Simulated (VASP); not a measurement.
Set up this calculation in VASP 6.6.1, as the native input.

* Task: single point
* Functional: PBE
* Potentials or basis: VASP PAW PBE potentials, release 64 (Zn, Sb, Ca_sv)
* Cutoff: 520 eV
* k mesh: 7 × 7 × 1
* Occupations: fermi-dirac, width 0.05 eV
* Spin: no spin polarisation
* Dipole correction: yes
* Further INCAR settings: ALGO = Normal; EDIFF = 1e-07; NBANDS = 55

The structure of CaZn2Sb2 lies in POSCAR:

```
CaZn2Sb2
1.0
    4.4410005117      0.0000000000      0.0000000000
   -2.2205002558      3.8460192614      0.0000000000
    0.0000000000      0.0000000000     27.9769104000
Zn Sb Ca
4 4 2
Direct
    0.3333333333      0.6666666666      0.2680782078
    0.6666666667      0.3333333334      0.4651303598
    0.3333333333      0.6666666666      0.5348696402
    0.6666666667      0.3333333334      0.7319217922
    0.6666666667      0.3333333334      0.2980122065
    0.3333333333      0.6666666666      0.4351963611
    0.6666666667      0.3333333334      0.5648036389
    0.3333333333      0.6666666666      0.7019877935
    0.0000000000      0.0000000000      0.3666042838
    0.0000000000      0.0000000000      0.6333957162
```

The cell isn't the ideal one: the (0 0 1) slab of CaZn2Sb2, cut from the database cell, not relaxed.

These files were run (other wordings do the same):

INCAR

```
SYSTEM = CaZn2Sb2
PREC = Accurate ; ENCUT = 520
EDIFF = 1E-7 ; ISMEAR = -1
SIGMA = 0.05 ; LREAL = .FALSE.
LASPH = .TRUE. ; NELM = 80
ALGO = Normal ; ISIF = 2
LWAVE = .FALSE. ; LCHARG = .TRUE.
LDIPOL = .TRUE. ; IDIPOL = 3
DIPOL = 0.5 0.5 0.500 ; GGA = PE
LELF = .TRUE. ; LVHAR = .TRUE.
LVACPOTAV = .TRUE. ; NBANDS = 55
```

KPOINTS

```
Automatic mesh
0
G
  7 7 1
  0 0 0
```

Potentials or basis: VASP PAW PBE potentials, release 64 (Zn, Sb, Ca_sv).

Launch:

```bash
$ cat potpaw_PBE.64/Zn/POTCAR potpaw_PBE.64/Sb/POTCAR potpaw_PBE.64/Ca_sv/POTCAR > POTCAR
$ mpirun -np 1 vasp_std > vasp.out
```

Results of the run:

```json
{
  "Largest force": "0.950 eV/Å",
  "Band gap on the k mesh": "none (metal or under the smearing width)",
  "Work function of the upper face": "3.56 eV",
  "Work function of the lower face": "3.56 eV"
}
```

Run time: 4.9 min on 1 thread of Intel(R) Xeon(R) 6975P-C (Granite Rapids) (shared host), peak memory 0.67 GiB.
